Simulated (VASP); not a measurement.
Here is a VASP 6.6.1 calculation.

Contents of INCAR:

```
SYSTEM = InClO
ALGO = Fast ; DIPOL = 0.5 0.5 0.500
EDIFF = 1E-6 ; ENCUT = 520
GGA = PE ; IDIPOL = 3
ISIF = 2 ; ISMEAR = 0
LASPH = .TRUE. ; LCHARG = .TRUE.
LDIPOL = .TRUE. ; LELF = .TRUE.
LREAL = .FALSE. ; LVACPOTAV = .TRUE.
LVHAR = .TRUE. ; LWAVE = .FALSE.
NELM = 60 ; PREC = Accurate
SIGMA = 0.05
```

The input KPOINTS:

```
k-points
0
G
  8 7 1
  0 0 0
```

The input POSCAR:

```
InClO
1.0
    3.5480108900      0.0000000000      0.0000000000
    0.0000000000      4.1000103300      0.0000000000
    0.0000000000      0.0000000000     29.0021375083
Cl In O
4 4 4
Direct
    0.0000000000      0.5000000000      0.2586016289
    0.5000000000      0.0000000000      0.4515656687
    0.0000000000      0.5000000000      0.5484343313
    0.5000000000      0.0000000000      0.7413983711
    0.5000000000      0.5000000000      0.3207422008
    0.0000000000      0.0000000000      0.3894250968
    0.5000000000      0.5000000000      0.6105749032
    0.0000000000      0.0000000000      0.6792577992
    0.5000000000      0.0000000000      0.3421767725
    0.0000000000      0.5000000000      0.3679905251
    0.5000000000      0.0000000000      0.6320094749
    0.0000000000      0.5000000000      0.6578232275
```

Potentials or basis: VASP PAW PBE potentials, release 64 (Cl, In_d, O).

Launch:

```bash
$ cat potpaw_PBE.64/Cl/POTCAR potpaw_PBE.64/In_d/POTCAR potpaw_PBE.64/O/POTCAR > POTCAR
$ mpirun -np 1 vasp_std > vasp.out
```

Problem. Predict the ionisation potential of the upper face.

Solution. 7.67 eV.

Problem. Predict the band gap on the k mesh.

Solution. 2.66 eV, indirect (least direct gap 2.89 eV).

Problem. Predict the largest force.

Solution. 0.270 eV/Å.

Forces on the atoms (eV/Å):
```
Cl   0.000  0.000 -0.270
Cl   0.000  0.000  0.210
Cl   0.000  0.000 -0.210
Cl   0.000  0.000  0.270
In   0.000  0.000 -0.221
In   0.000  0.000  0.216
In   0.000  0.000 -0.216
In   0.000  0.000  0.221
O    0.000  0.000 -0.039
O    0.000  0.000  0.039
O    0.000  0.000 -0.039
O    0.000  0.000  0.039
```

Caveat: spin-orbit coupling is left out, which moves the levels of the heavy elements.

Timing: the VASP run behind this took 11 min of wall time on one MPI rank of Intel Xeon 6975P-C (Granite Rapids). The host was shared with other jobs.
